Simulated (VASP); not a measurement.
# BiPbBrO2 (I4mm) in VASP: further runs

The runs below take BiPbBrO2 through single point, with PBEsol.

All numbers are computed with VASP 6.6.1; they aren't measurements. Logs are shortened: lines on timing, memory, paths and dates and some standing lists are left out, and cuts for length are marked.

### 1 The cell of the first run

The structure is tetragonal, space group I4mm (No. 107). Conventional cell: a = 3.870 Å, b = 3.870 Å, c = 11.792 Å, α = 90.00°, β = 90.00°, γ = 90.00°. Within 2.9 Å of Bi (site symmetry 4mm) lie 4 O at 2.23 Å. Pb (site symmetry 4mm) has 4 O at 2.34 Å within 3.1 Å. Br (site symmetry 4mm) has 5 Bi at 3.23 to 4.19 Å and 5 Pb at 3.25 to 4.14 Å and 8 O at 3.41 to 3.64 Å and 4 Br at 3.87 Å within 4.2 Å. O (site symmetry 2mm) has 2 Bi at 2.23 Å and 2 Pb at 2.34 Å and 4 O at 2.74 Å within 2.9 Å.

### 2 Single point, PBEsol (17.66 Å³/atom)

File INCAR:

```
SYSTEM = BiPbBrO2
  ALGO = Normal
  EDIFF = 1E-7
  ENCUT = 520
  GGA = PS
  ISIF = 2
  ISMEAR = 0
  LASPH = .TRUE.
  LCHARG = .FALSE.
  LREAL = .FALSE.
  LWAVE = .FALSE.
  NBANDS = 32
  NELM = 100
  PREC = Accurate
  SIGMA = 0.02
```

File KPOINTS:

```
k-points
0
G
  10 10 10
  0 0 0
```

File POSCAR:

```
BiPbBrO2
1.0
   -1.9351025191      1.9351025191      5.8960311533
    1.9351025191     -1.9351025191      5.8960311533
    1.9351025191      1.9351025191     -5.8960311533
Bi Pb Br O
1 1 1 2
Direct
    0.3497016422      0.3497016422      0.0000000000
    0.6438780969      0.6438780969      0.0000000000
    0.9945386081      0.9945386081      0.0000000000
    0.7559403263      0.2559403263      0.5000000000
    0.2559403263      0.7559403263      0.5000000000
```

Potentials or basis: VASP PAW PBE potentials, release 64 (Bi_d, Pb_d, Br, O).

Started as:

```
$ cat potpaw_PBE.64/Bi_d/POTCAR potpaw_PBE.64/Pb_d/POTCAR potpaw_PBE.64/Br/POTCAR potpaw_PBE.64/O/POTCAR > POTCAR
$ mpirun -np 1 vasp_std > vasp.out
```

OUTCAR:

```text
SYSTEM = BiPbBrO2
   EDIFF = 1E-7
   ENCUT = 520
   GGA = PS
   ISIF = 2
   ISMEAR = 0
   LASPH = .TRUE.
   LREAL = .FALSE.
   NELM = 100
   PREC = Accurate

 ion  position               nearest neighbor table
   1  0.350  0.350  0.000-   4 2.23   5 2.23   5 2.23   4 2.23   3 3.23   3 3.23   3 3.23   3 3.23
                             2 3.47   2 3.66   2 3.66   2 3.66   2 3.66
   2  0.644  0.644  0.000-   5 2.34   4 2.34   4 2.34   5 2.34   3 3.25   3 3.25   3 3.25   3 3.25
                             1 3.47   1 3.66   1 3.66   1 3.66   1 3.66
   3  0.995  0.995  0.000-   1 3.23   1 3.23   1 3.23   1 3.23   2 3.25   2 3.25   2 3.25   2 3.25

   4  0.756  0.256  0.500-   1 2.23   1 2.23   2 2.34   2 2.34
   5  0.256  0.756  0.500-   1 2.23   1 2.23   2 2.34   2 2.34

  LATTYP: Found a body centered tetragonal cell.
 ALAT       =     3.8702050382
 C/A-ratio  =     3.0468830954

  Lattice vectors:

 A1 = (  -1.9351025191,   1.9351025191,   5.8960311533)
 A2 = (   1.9351025191,  -1.9351025191,   5.8960311533)
 A3 = (   1.9351025191,   1.9351025191,  -5.8960311533)

Analysis of symmetry for initial positions (statically):
=====================================================================
 Subroutine PRICEL returns:
 Original cell was already a primitive cell.

 Routine SETGRP: Setting up the symmetry group for a
 body centered tetragonal supercell.

 Subroutine GETGRP returns: Found  8 space group operations
 (whereof  8 operations were pure point group operations)
 out of a pool of 16 trial point group operations.

The static configuration has the point symmetry C_4v.

Analysis of symmetry for dynamics (positions and initial velocities):
=====================================================================
 Subroutine PRICEL returns:
 Original cell was already a primitive cell.

 Routine SETGRP: Setting up the symmetry group for a
 body centered tetragonal supercell.

 Subroutine GETGRP returns: Found  8 space group operations
 (whereof  8 operations were pure point group operations)
 out of a pool of 16 trial point group operations.

The dynamic configuration has the point symmetry C_4v.

 Subroutine INISYM returns: Found  8 space group operations
 (whereof  8 operations are pure point group operations),
 and found     1 'primitive' translations

----------------------------------------------------------------------------------------

                                     Primitive cell

  volume of cell :      88.3136

  direct lattice vectors                    reciprocal lattice vectors
    -1.935102519  1.935102519  5.896031153     0.000000000  0.258384243  0.084802808
     1.935102519 -1.935102519  5.896031153     0.258384243  0.000000000  0.084802808
     1.935102519  1.935102519 -5.896031153     0.258384243  0.258384243  0.000000000

  length of vectors
     6.500186680  6.500186680  6.500186680     0.271944725  0.271944725  0.365410501

  position of ions in fractional coordinates (direct lattice)
     0.349701642  0.349701642  0.000000000
     0.643878097  0.643878097  0.000000000
     0.994538608  0.994538608  0.000000000
     0.755940326  0.255940326  0.500000000
     0.255940326  0.755940326  0.500000000

  ion indices of the primitive-cell ions
   primitive index   ion index
                 1           1
                 2           2
                 3           3
                 4           4
                 5           5

----------------------------------------------------------------------------------------

 KPOINTS: k-points

Automatic generation of k-mesh.
 Grid dimensions read from file:
 generate k-points for:   10   10   10

 Generating k-lattice:

  Cartesian coordinates                     Fractional coordinates (reciprocal lattice)
     0.000000000  0.025838424  0.008480281     0.100000000 -0.000000000  0.000000000
     0.025838424  0.000000000  0.008480281    -0.000000000  0.100000000  0.000000000
     0.025838424  0.025838424  0.000000000     0.000000000  0.000000000  0.100000000

  Length of vectors
     0.027194473  0.027194473  0.036541050

  Shift w.r.t. Gamma in fractional coordinates (k-lattice)
     0.000000000  0.000000000  0.000000000

 Subroutine IBZKPT returns following result:
 ===========================================

 Found    102 irreducible k-points:

 Following reciprocal coordinates:
            Coordinates               Weight
  0.000000  0.000000  0.000000      1.000000
  0.100000 -0.000000  0.000000      8.000000
  0.200000 -0.000000  0.000000      8.000000
  0.300000  0.000000  0.000000      8.000000
  0.400000  0.000000  0.000000      8.000000
  0.500000  0.000000 -0.000000      4.000000
[... 16 lines left out ...]
  0.300000  0.300000  0.000000      8.000000
  0.400000  0.300000 -0.000000     16.000000
 [... further k-points ...]
   k-points           NKPTS =    102   k-points in BZ     NKDIM =    102   number of bands    NBANDS=     32
   number of dos      NEDOS =    301   number of ions     NIONS =      5
   total plane-waves  NPLWV = 110592
   dimension x,y,z NGX =    48 NGY =   48 NGZ =   48
   dimension x,y,z NGXF=    96 NGYF=   96 NGZF=   96
   ions per type =               1   1   1   2
   NGX,Y,Z   is equivalent  to a cutoff of  12.28, 12.28, 12.28 a.u.
   NGXF,Y,Z  is equivalent  to a cutoff of  24.55, 24.55, 24.55 a.u.
 SYSTEM =  BiPbBrO2
   PREC   = accura    normal or accurate (medium, high low for compatibility)
   ISTART =      0    job   : 0-new  1-cont  2-samecut
   ICHARG =      2    charge: 1-file 2-atom 10-const
   ISPIN  =      1    spin polarized calculation?
   LNONCOLLINEAR =      F non collinear calculations
   LSORBIT =      F    spin-orbit coupling
   LASPH  =      T    aspherical Exc in radial PAW
   ENCUT  =  520.0 eV  38.22 Ry    6.18 a.u.  12.09 12.09 12.09*2*pi/ulx,y,z
   NELM   =    100;   NELMIN=  2; NELMDL= -5     # of ELM steps
   EDIFF  = 0.1E-06   stopping-criterion for ELM
   LREAL  =      F    real-space projection
   EDIFFG = 0.1E-05   stopping-criterion for IOM
   NSW    =      0    number of steps for IOM
   IBRION =     -1    ionic relax: 0-MD 1-quasi-New 2-CG
   NFREE  =      0    steps in history (QN), initial steepest desc. (CG)
   ISIF   =      2    stress and relaxation
   ISYM   =      2    0-nonsym 1-usesym 2-fastsym
   POTIM  = 0.5000    time-step for ionic-motion
   TEBEG  =    0.0;   TEEND  =   0.0 temperature during run
   PSTRESS=    0.0 pullay stress
   NELECT =      48.0000    total number of electrons
   NUPDOWN=      -1.0000    fix difference up-down
   EMIN   =  10.00;   EMAX   =-10.00  energy-range for DOS
   EFERMI =   0.00;   METHOD = LEGACY
   ISMEAR =     0;   SIGMA  =   0.02  broadening in eV -4-tet -1-fermi 0-gaus
   EFERMI_NEDOS =   21; number of points for ismear=-14 and -15
   IALGO  =     38    algorithm
   IMIX   =      4    mixing-type and parameters
     AMIX     =   0.40;   BMIX     =  1.00
     AMIX_MAG =   1.60;   BMIX_MAG =  1.00
  volume/ion in A,a.u.               =      17.66       119.19
  Fermi-wavevector in a.u.,A,eV,Ry     =   1.336019  2.524710 24.285679  1.784947
  Thomas-Fermi vector in A             =   2.464678
   LORBIT       =      0    0 simple, 1 ext, 2 COOP (PROOUT), +10 PAW based schemes
   GGA     = PS    functional components
   LHFCALC =     F    Hartree Fock is set to
   AEXX    =    0.0000 exact exchange contribution
   IVDW    =     0    specifies the selected vdW correction
   LEPSILON=     F    determine dielectric tensor
   LRPA    =     F    only Hartree local field effects (RPA)
 non-spin polarized calculation
 Gauss-broadening in eV      SIGMA  =   0.02
  energy-cutoff  :      520.00
  volume of cell :       88.31
 maximum number of plane-waves:      2406
   NGX = 25   NGY = 25   NGZ = 25

 number of electron      47.9999999 magnetization

 Free energy of the ion-electron system (eV)
  ---------------------------------------------------
  ext. energy  EPLUGINS =         0.00000000
  ---------------------------------------------------
  free energy    TOTEN  =       -26.40951836 eV

  energy without entropy =      -26.40951836  energy(sigma->0) =      -26.40951836

 E-fermi :   6.3102     XC(G=0): -10.9945

 val. band max:        6.1734705777   @ k =  -0.3000   0.3000   0.3000
 cond. band min:       7.6761045107   @ k =   0.0000   0.0000   0.0000
 fundamental gap:      1.5026339330
 Fermi energy:         6.3102295448

 k-point     1 :       0.0000    0.0000    0.0000
  band No.  band energies     occupation
      1     -16.1724      2.00000
      2     -15.9794      2.00000
      3     -15.9664      2.00000
      4     -15.9664      2.00000
      5     -15.8765      2.00000
      6     -12.6924      2.00000
[... 24 lines left out ...]
     31      13.0887      0.00000
     32      15.6666      0.00000

 k-point     2 :       0.1000   -0.0000    0.0000
  band No.  band energies     occupation
      1     -16.1656      2.00000
      2     -15.9874      2.00000
      3     -15.9661      2.00000
      4     -15.9649      2.00000
      5     -15.8784      2.00000
      6     -12.6328      2.00000
[... 24 lines left out ...]
     31      13.1469      0.00000
     32      16.0131      0.00000

 k-point     3 :       0.2000   -0.0000    0.0000
  band No.  band energies     occupation
      1     -16.1487      2.00000
      2     -16.0111      2.00000
      3     -15.9653      2.00000
      4     -15.9572      2.00000
      5     -15.8833      2.00000
      6     -12.4619      2.00000
[... 24 lines left out ...]
     31      13.4589      0.00000
     32      16.1641      0.00000

 k-point     4 :       0.3000    0.0000    0.0000
  band No.  band energies     occupation
      1     -16.1296      2.00000
      2     -16.0404      2.00000
      3     -15.9643      2.00000
      4     -15.9451      2.00000
      5     -15.8895      2.00000
      6     -12.2042      2.00000
[... 654 lines left out ...]
     31      14.5785      0.00000
     32      15.1989      0.00000

 k-point    23 :       0.3000    0.3000    0.0000
  band No.  band energies     occupation
      1     -16.1062      2.00000
      2     -16.0663      2.00000
      3     -15.9433      2.00000
      4     -15.9414      2.00000
      5     -15.9053      2.00000
      6     -11.8283      2.00000
[... 24 lines left out ...]
     31      14.9673      0.00000
     32      16.5632      0.00000

 k-point    24 :       0.4000    0.3000   -0.0000
  band No.  band energies     occupation
      1     -16.1040      2.00000
      2     -16.0792      2.00000
      3     -15.9410      2.00000
      4     -15.9238      2.00000
      5     -15.9113      2.00000
      6     -11.6127      2.00000
[... 24 lines left out ...]
     31      14.8027      0.00000
     32      16.9461      0.00000

 [... further k-points ...]
[... 5 lines left out ...]
  --------------------------------------------------------------------------------------
  -------------------------------------------------------------------------------------
  Total        4.8565046      4.8565046      4.7991403      0.0000000     -0.0000000      0.0000000
  in kB       88.1062410     88.1062410     87.0655420      0.0000000     -0.0000000      0.0000000
  external PRESSURE =      87.7593413 kB  Pullay stress =       0.0000000 kB

 VOLUME and BASIS-vectors are now :
 -----------------------------------------------------------------------------
  energy-cutoff  :      520.00
  volume of cell :       88.31
      direct lattice vectors                 reciprocal lattice vectors
    -1.935102519  1.935102519  5.896031153     0.000000000  0.258384243  0.084802808
     1.935102519 -1.935102519  5.896031153     0.258384243  0.000000000  0.084802808
     1.935102519  1.935102519 -5.896031153     0.258384243  0.258384243  0.000000000

 POSITION                                       TOTAL-FORCE (eV/Angst)
 -----------------------------------------------------------------------------------
      0.00000      0.00000      4.12370        -0.000000     -0.000000      0.074688
      0.00000      0.00000      7.59265        -0.000000     -0.000000     -0.037903
      0.00000      0.00000     11.72766         0.000000      0.000000      0.000629
      0.00000      1.93510      3.01806        -0.000000      0.000000     -0.018707
      1.93510      0.00000      3.01806         0.000000     -0.000000     -0.018707
 -----------------------------------------------------------------------------------
    total drift:                               -0.000002     -0.000002      0.000617

  FREE ENERGIE OF THE ION-ELECTRON SYSTEM (eV)
  ---------------------------------------------------
  free  energy   TOTEN  =       -26.4095183611 eV

  energy  without entropy=      -26.4095183611  energy(sigma->0) =      -26.40951836
```

It took 8.2 min on 1 thread of AMD EPYC 9R45 (Zen 5), shared host; peak memory 0.51 GiB.

Results:

- Free energy: -26.4095 eV
- Pressure: 8.8 GPa
- Largest force: 0.075 eV/Å
- Band gap on the k mesh: 1.50 eV (least direct gap 1.76 eV)

Forces in eV/Å, atoms in the order of the input:
```
Bi   0.000  0.000  0.075
Pb   0.000  0.000 -0.038
Br   0.000  0.000  0.001
O    0.000  0.000 -0.019
O    0.000  0.000 -0.019
```

Caveat: the cell stands under pressure; the PAW data sets were made with another functional, which shifts forces and pressure a little; spin-orbit coupling is left out, which moves the levels of the heavy elements.

[end of part 1 of 2]
